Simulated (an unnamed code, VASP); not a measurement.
# Cross-check of Te2Pd (Merenskyite) between VASP and the unnamed code, part 2 of 2

Wanted: the spread between two codes on one cell, functional and k mesh.

VASP 6.6.1 and the unnamed code.

So far. Step 2 (VASP: single point, PBEsol): The run ends at a pressure of 2.21 GPa, with forces up to 0.76 eV/Å. Step 3 (unnamed code: single point, PBEsol): The run ends at a pressure of 2.31 GPa, with forces up to 0.74 eV/Å.

## Step 5: VASP: relaxation, PBEsol with D3(BJ)

Level of this step: PBEsol with D3(BJ); plane waves and PAW (Te, Pd) (VASP).

This run makes the geometry at which the two programs are then compared. The cell compared in this pair holds 67.14 Å³, against 72.33 Å³ for the pair before.

INCAR reads:

```
SYSTEM = Te2Pd
PREC = Accurate
ENCUT = 450
EDIFF = 1E-06
NELM = 100
ISMEAR = 1
SIGMA = 0.1
LREAL = .FALSE.
ALGO = Normal
GGA = PS
IVDW = 12
NBANDS = 17
LORBIT = 11
LWAVE = .FALSE.
LCHARG = .FALSE.
KPAR = 2
IBRION = 2
NSW = 30
ISIF = 4
EDIFFG = -0.01
```

POSCAR reads:

```
Te2Pd
1.0
    3.9750028515      0.0000000000      0.0000000000
   -1.9875014257      3.4424534495      0.0000000000
    0.0000000000      0.0000000000      4.9068954990
Te Pd
2 1
Direct
    0.6666666667      0.3333333333      0.7262639642
    0.3333333333      0.6666666667      0.2737360358
    0.0000000000      0.0000000000      0.0000000000
```

KPOINTS reads:

```
Automatic mesh
0
Gamma
8 8 6
0 0 0
```

The projector-augmented-wave data sets are Te and Pd (PBE family, release 64).

On the command line:

```bash
> mpirun -np 2 vasp_std
```

Numbers of over 12 decimals in the logs are rounded to 6 here.

Log:

```text
[banner, memory and clock lines left out]
running    2 mpi-ranks, on    1 nodes
[...]
[... a notice as in an earlier step ...]

 LDA part: xc-table for (Slater+PW92), standard interpolation
 POSCAR, INCAR and KPOINTS ok, starting setup
[...]
entering main loop
       N       E                     dE             d eps       ncg     rms          rms(c)
DAV:   1     0.970164661004E+02    0.97016E+02   -0.85709E+03  1700   0.981E+02
DAV:   2    -0.105574633860E+02   -0.10757E+03   -0.10452E+03  2085   0.203E+02
DAV:   3    -0.143177477772E+02   -0.37603E+01   -0.37299E+01  1999   0.390E+01
DAV:   4    -0.143652994831E+02   -0.47552E-01   -0.47538E-01  2225   0.477E+00
[...]
DAV:  11    -0.140579041948E+02    0.24625E-04   -0.19086E-04  1846   0.892E-02    0.319E-02
DAV:  12    -0.140579054000E+02   -0.12052E-05   -0.11525E-05  2218   0.244E-02    0.206E-02
DAV:  13    -0.140579046193E+02    0.78072E-06   -0.29956E-06  1828   0.111E-02
   1 F= -.15687647E+02 E0= -.15687260E+02  d E =-.156876E+02
[...]
DAV:   2    -0.140588162060E+02    0.73670E-04   -0.12943E-03  1825   0.236E-01    0.676E-02
DAV:   3    -0.140587600971E+02    0.56109E-04   -0.68843E-05  2252   0.631E-02    0.332E-02
DAV:   4    -0.140587491981E+02    0.10899E-04   -0.22057E-05  1932   0.340E-02    0.101E-02
DAV:   5    -0.140587489393E+02    0.25879E-06   -0.19390E-06  1449   0.110E-02
   2 F= -.15688540E+02 E0= -.15688127E+02  d E =-.892676E-03
 trial-energy change:   -0.000893  1 .order   -0.000894   -0.001258   -0.000531
 step:   1.7289(harm=  1.7289)  dis= 0.00831  next Energy=   -15.688735 (dE=-0.109E-02)
[...]
N       E                     dE             d eps       ncg     rms          rms(c)
DAV:   1    -0.140589853080E+02   -0.23611E-03   -0.24047E-02  1821   0.960E-01    0.108E-01
DAV:   2    -0.140589469173E+02    0.38391E-04   -0.68296E-04  1852   0.170E-01    0.494E-02
DAV:   3    -0.140589169134E+02    0.30004E-04   -0.36655E-05  2224   0.461E-02    0.247E-02
DAV:   4    -0.140589113925E+02    0.55209E-05   -0.11800E-05  1911   0.255E-02    0.738E-03
DAV:   5    -0.140589112273E+02    0.16520E-06   -0.14127E-06  1007   0.118E-02
   3 F= -.15688736E+02 E0= -.15688296E+02  d E =-.108848E-02
[...]
reached required accuracy - stopping structural energy minimisation
```

Parts of OUTCAR (step 5):

```text
 Edisp (eV)   -1.62979

 Edisp (eV)   -1.62982

  Total       0.59024     0.59024     0.58389     0.00000     0.00000    -0.00000
  in kB      14.08402    14.08402    13.93247     0.00000     0.00000    -0.00000
  external pressure =       14.03 kB  Pullay stress =        0.00 kB

 POSITION                                       TOTAL-FORCE (eV/Angst)
 -----------------------------------------------------------------------------------
      1.99059      1.14927      3.54435        -0.000000     -0.000000      0.000463
     -0.00000      2.29854      1.34731         0.000000      0.000000     -0.000463
     -0.00000     -0.00000      4.89167         0.000000      0.000000     -0.000000
 -----------------------------------------------------------------------------------
    total drift:                                0.000000      0.000000      0.000000

  FREE ENERGIE OF THE ION-ELECTRON SYSTEM (eV)
  ---------------------------------------------------
  free  energy   TOTEN  =       -15.6887359598 eV

  energy  without entropy=      -15.6874172648  energy(sigma->0) =      -15.68829639

 reached required accuracy - stopping structural energy minimisation

[... 3 further parts left out ...]
[key lines of the parts left out:]
E-fermi :   9.2809
```

The run keeps the 12 symmetry operations of its start, so it cannot find a distortion of lower symmetry.

## Step 6: unnamed code: single point, PBEsol with D3(BJ), volume scaled by 0.985

The same cell, functional, mesh and smearing now go to the unnamed code, which takes its cutoff from its data sets.

The structure compared here is the end of the VASP relaxation.

input.yaml reads:

```yaml
crystal:
  lattice:
    - [3.98118603, 0.0, 0.0]
    - [-1.99059302, 3.44780824, 0.0]
    - [0.0, 0.0, 4.89166553]
  atoms:
    - { symbol: Te, position: [0.66666667, 0.33333333, 0.72456959] }
    - { symbol: Te, position: [0.33333333, 0.66666667, 0.27543041] }
    - { symbol: Pd, position: [0.0, 0.0, 0.0] }
hamiltonian:
  xc: pbesol
  pseudopotentials: { kind: paw }
  dispersion: d3bj
kpoints:
  mp_grid: { grid: [8, 8, 6] }
scf:
  occupations: { method: methfessel_paxton, width: 0.1 }
  n_extra_bands: 4
output:
  forces: true
  stress: true
  eigenvalues: true
  write_density: true
  write_potential: true
  elf: true
  volumetric_format: npy
```

On the command line:

```bash
> dft run input.yaml --threads 2 --pin off --max-ram 4608MiB --backend cpu --events-out ev --progress --plain --runs-dir out
```

Log:

```text
[...]
Crystal: 3 atoms, lattice volume = 67.145 Å³
Basis set: ecut = 420 eV, 1337 PW (Γ), exchange–correlation on 54×54×72 points (8 copies of the dense FFT grid, shifted against one another)
Bands: 29, of which v1, the nominal top of the filled ones, is band 25 counted from 1 (24 counted from 0)
Symmetry: 12 space group operations
[...]
k-points: 50 of 384
[...]
--- Band table (eV; the first three rows and the last of 50) ---
  k-point 0: bands = [... 21 lower, 11.8877, 14.2939, 14.2939, 14.7844, 14.7844, 16.2674, 17.3721, 19.8079]
  k-point 1: bands = [... 21 lower, 11.9356, 13.8100, 13.8100, 15.3616, 15.3616, 15.7686, 17.4342, 20.2210]
  k-point 2: bands = [... 21 lower, 12.1229, 13.3177, 13.3177, 14.4970, 16.1040, 16.1040, 18.2424, 20.0655]
  k-point 49: bands = [... 21 lower, 10.7510, 11.0174, 11.6239, 11.7233, 17.1272, 17.3216, 20.7037, 21.4084]
[key lines of the parts left out:]
SCF converged after 7 iterations
Free energy (F): -20712.339623 eV
Fermi energy:    14.316528 eV
P = ⅓ Tr σ = 1.3895 GPa (13.895 kbar)
```

Run time: 1.6 s. Hardware: 2 threads of Intel Xeon 6975P-C (Granite Rapids), shared host; peak memory 0.45 GiB.

The run ends at a pressure of 1.39 GPa, with forces up to 0.0048 eV/Å.

## Step 7: Side by side

What differs besides the data sets and the points named for the pairs above, as far as they apply: the cutoff is 420 eV in the unnamed code and 450 eV in VASP. Total energies have different zeros and are not compared.

Compared:

```
      quantity  unnamed  VASP  difference
pressure (GPa)    1.39  1.40       -0.01
```

At this near-relaxed geometry the largest component of a force difference is 4 meV/Å. The unnamed code's pressure holds a Pulay correction of 0.04 GPa; VASP's holds none.

## Step 8: Results

- r.m.s. force difference (single point, PBEsol): 1.6 % of the r.m.s. force
- difference in pressure (single point, PBEsol with D3(BJ), volume scaled by 0.985): -0.014 GPa

**Reading.** The r.m.s. force difference is 1.6 % of the r.m.s. force (single point, PBEsol), within the 3 % picked in this series as the mark of a large difference. How closely two codes agree says nothing of how well the functional describes the real material.

[Lines on the potential files, build, host, timing and source positions are cut from VASP's logs without a mark.]

[Logs are printed without paths, hosts, clocks, repeated set-up lines and the standing remarks that a program may print on its own settings, such as how far it seeks lower states.]

[Hosts, paths, dates, database ids (printed as entryN), source tags and the programs' standing remarks are cut or masked in the printed files.]
